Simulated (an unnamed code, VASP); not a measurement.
# Cross-check of TlNiF3 between VASP and the unnamed code, part 3 of 3

Aim: how closely do two programs agree when they are given the same cell, functional and k mesh? The two relaxations start from unlike cells of this crystal (the structure described is the unnamed code's start), so only their ends are compared.

VASP 6.6.1 and the unnamed code.

So far: The structure; the unnamed code: relaxation of cell and atoms, PBE with D4; VASP: relaxation of cell and atoms, PBE with D4; Differences; the unnamed code: relaxation of cell and atoms, BLYP with D3(BJ).

## Step 6: VASP: relaxation of cell and atoms, BLYP with D3(BJ)

Level of this step: BLYP with D3(BJ), spin-polarised from a ferromagnetic start; plane waves and PAW (Tl_d, Ni, F) (VASP).

Its own start cell and the same functional (in two slightly different forms), mesh and smearing now go to VASP, with its own data sets.

INCAR

```
SYSTEM = TlNiF3
PREC = Accurate
ENCUT = 600
EDIFF = 1E-07
NELM = 200
ISMEAR = 0
SIGMA = 0.02
LREAL = .FALSE.
ALGO = Normal
GGA = B5
ALDAX = 1
AGGAX = 1
AGGAC = 1
ALDAC = 0
IVDW = 12
VDW_S6 = 1
VDW_S8 = 2.6996
VDW_A1 = 0.4298
VDW_A2 = 4.2359
NBANDS = 32
ISPIN = 2
MAGMOM = -0 1.7 0.08 0.08 0.08
LASPH = .TRUE.
LMAXMIX = 4
LORBIT = 11
LWAVE = .FALSE.
LCHARG = .FALSE.
ISIF = 3
IBRION = 2
NSW = 80
EDIFFG = -0.005
GGA_COMPAT = .FALSE.
NELMIN = 4
KPAR = 2
```

POSCAR

```
TlNiF3
1.0
    4.2128031093      0.0000000000      0.0000000000
    0.0000000000      4.2128031093      0.0000000000
    0.0000000000      0.0000000000      4.2128031093
Tl Ni F
1 1 3
Direct
    0.5000000000      0.5000000000      0.5000000000
    0.0000000000      0.0000000000      0.0000000000
    0.5000000000      0.0000000000      0.0000000000
    0.0000000000      0.5000000000      0.0000000000
    0.0000000000      0.0000000000      0.5000000000
```

KPOINTS

```
Automatic mesh
0
Gamma
6 6 6
0 0 0
```

PAW data sets: Tl_d, Ni and F (PBE family, release 64).

Run with:

```bash
$ mpirun -np 2 vasp_std
```

Numbers of over 12 decimals in the logs are rounded to 6 here.

Log:

```text
[banner, memory and clock lines left out]
running    2 mpi-ranks, on    1 nodes
[...]
|                                                                             |
|               ----> ADVICE to this user running VASP <----                  |
|                                                                             |
|     You enforced a specific xc type in the INCAR file but a different       |
|     [... a line on the potential file left out ...]
|     I HOPE YOU KNOW WHAT YOU ARE DOING!                                     |
|                                                                             |

 LDA part: xc-table for (Slater(with rela. corr.)+VWN5), standard interpolation
 POSCAR, INCAR and KPOINTS ok, starting setup
[...]
entering main loop
       N       E                     dE             d eps       ncg     rms          rms(c)
DAV:   1     0.423190883266E+03    0.42319E+03   -0.24065E+04  2568   0.161E+03
DAV:   2     0.136384218115E+02   -0.40955E+03   -0.37888E+03  2752   0.403E+02
[...]
DAV:   7    -0.207705496279E+02   -0.14712E-06   -0.12101E-07  1880   0.323E-03    0.104E-03
DAV:   8    -0.207705496317E+02   -0.38362E-08   -0.20777E-08  1592   0.156E-03
   2 F= -.22625750E+02 E0= -.22625750E+02  d E =0.383651E-04  mag=     2.0000
 trial-energy change:    0.000038  1 .order    0.000030   -0.000037    0.000097
 step:   0.2136(harm=  0.2786)  dis= 0.00000  next Energy=   -22.625792 (dE=-0.391E-05)
[...]
N       E                     dE             d eps       ncg     rms          rms(c)
DAV:   1    -0.207708026445E+02   -0.25302E-03   -0.55187E-03  2960   0.652E-01    0.135E-01
DAV:   2    -0.207704996915E+02    0.30295E-03   -0.94832E-04  2928   0.239E-01    0.399E-02
DAV:   3    -0.207704809719E+02    0.18720E-04   -0.49436E-05  2872   0.107E-01    0.262E-02
DAV:   4    -0.207704771013E+02    0.38706E-05   -0.91533E-06  3224   0.360E-02    0.128E-02
DAV:   5    -0.207704758863E+02    0.12149E-05   -0.10348E-06  2960   0.911E-03    0.600E-03
DAV:   6    -0.207704755730E+02    0.31336E-06   -0.99077E-08  2000   0.792E-03    0.253E-03
DAV:   7    -0.207704754794E+02    0.93555E-07   -0.87772E-08  1560   0.274E-03
   3 F= -.22625791E+02 E0= -.22625791E+02  d E =-.324475E-05  mag=     2.0000
[...]
reached required accuracy - stopping structural energy minimisation
```

Parts of OUTCAR (step 6):

```text
 Edisp (eV)   -1.85520

 Edisp (eV)   -1.85532

  Total      -0.00854    -0.00854    -0.00854     0.00000     0.00000    -0.00000
  in kB      -0.18312    -0.18312    -0.18312     0.00000     0.00000    -0.00000
  external pressure =       -0.18 kB  Pullay stress =        0.00 kB

 POSITION                                       TOTAL-FORCE (eV/Angst)
 -----------------------------------------------------------------------------------
      2.10625      2.10625      2.10625         0.000000      0.000000      0.000000
      0.00000      0.00000      0.00000        -0.000000     -0.000000      0.000000
      2.10625     -0.00000      0.00000        -0.000000     -0.000000      0.000000
      0.00000      2.10625     -0.00000        -0.000000     -0.000000      0.000000
      0.00000      0.00000      2.10625         0.000000      0.000000      0.000000
 -----------------------------------------------------------------------------------
    total drift:                                0.000000      0.000000     -0.000000

  FREE ENERGIE OF THE ION-ELECTRON SYSTEM (eV)
  ---------------------------------------------------
  free  energy   TOTEN  =       -22.6257914163 eV

  energy  without entropy=      -22.6257914163  energy(sigma->0) =      -22.62579142

 magnetization (x)
# of ion       s       p       d       tot
------------------------------------------
    1        0.000  -0.001  -0.000  -0.001
    2        0.010   0.009   1.716   1.736
    3        0.005   0.074   0.000   0.079
    4        0.005   0.074   0.000   0.079
    5        0.005   0.074   0.000   0.079
--------------------------------------------------
tot          0.025   0.230   1.716   1.972

[... 2 parts as in an earlier step ...]

[... 2 further parts left out ...]
[key lines of the parts left out:]
E-fermi :   2.4884
```

## Step 7: Differences

What differs besides the data sets and the points named for the pairs above, as far as they apply: the data sets hold 52 valence electrons in the unnamed code (on its default PAW (the set named soft_2) files) and 44 in VASP; the unnamed code makes its cores anew for this functional, VASP keeps those of its PBE data sets; VASP's log shows a relativistic correction to its local exchange, the unnamed code's none. Total energies have different zeros and are not compared.

Compared:

```tsv
quantity	unnamed code	VASP	difference
volume (Å³)	77.53	74.75	+3.72 %
edge a after relaxation, in the typed setting (Å)	4.264	4.213	+1.22 %
total moment (μB)	2.00	2.00	0.00
moment on Ni2 (μB)	1.70	1.74	-0.03
moment on F3 (μB)	0.08	0.08	0.00
moment on F4 (μB)	0.08	0.08	0.00
moment on F5 (μB)	0.08	0.08	0.00
```

## Step 8: What the set-up changes

Further runs change the set-up of one program: the unnamed code's method, potentials or start, or VASP's data sets, cutoff or form of LDA. The table gives the unnamed code less VASP for each quantity, since a change that brings one quantity closer may part another.

```tsv
run	volume (%)	total moment (μB)	edge a after relaxation, in the typed setting (%)
as above	3.7	0	1.2
VASP with the data sets Tl_d, Ni_sv_GW and F	3.9	0	1.3
```

## Step 9: Outcome

- difference in volume (relaxation of cell and atoms, PBE with D4): 0.12 %
- difference in volume (relaxation of cell and atoms, BLYP with D3(BJ)): 3.7 %

The difference in volume is 3.7 % (relaxation of cell and atoms, BLYP with D3(BJ)), beyond the 1.2 % picked in this series as the mark of a large difference, as far as the stopping tolerances let one tell. The data sets hold unlike numbers of valence electrons (52 in the unnamed code and 44 in VASP), so part of the differences may come from the potentials. For relaxation of cell and atoms, BLYP with D3(BJ), no further run moves any of the tabulated differences by more than a quarter of its size. 1 further pair of this series is not shown here. Such differences can come from data sets, numerical settings and the points named under the comparisons, not from the functional's error against experiment.

[Lines on the potential files, build, host, timing and source positions are cut from VASP's logs without a mark.]

[Logs are printed without paths, hosts, clocks, repeated set-up lines and the standing remarks that a program may print on its own settings, such as how far it seeks lower states.]

[Hosts, paths, dates, database ids (printed as entryN), source tags and the programs' standing remarks are cut or masked in the printed files.]

[VASP runs that did not converge can be left out without a line of their own.]
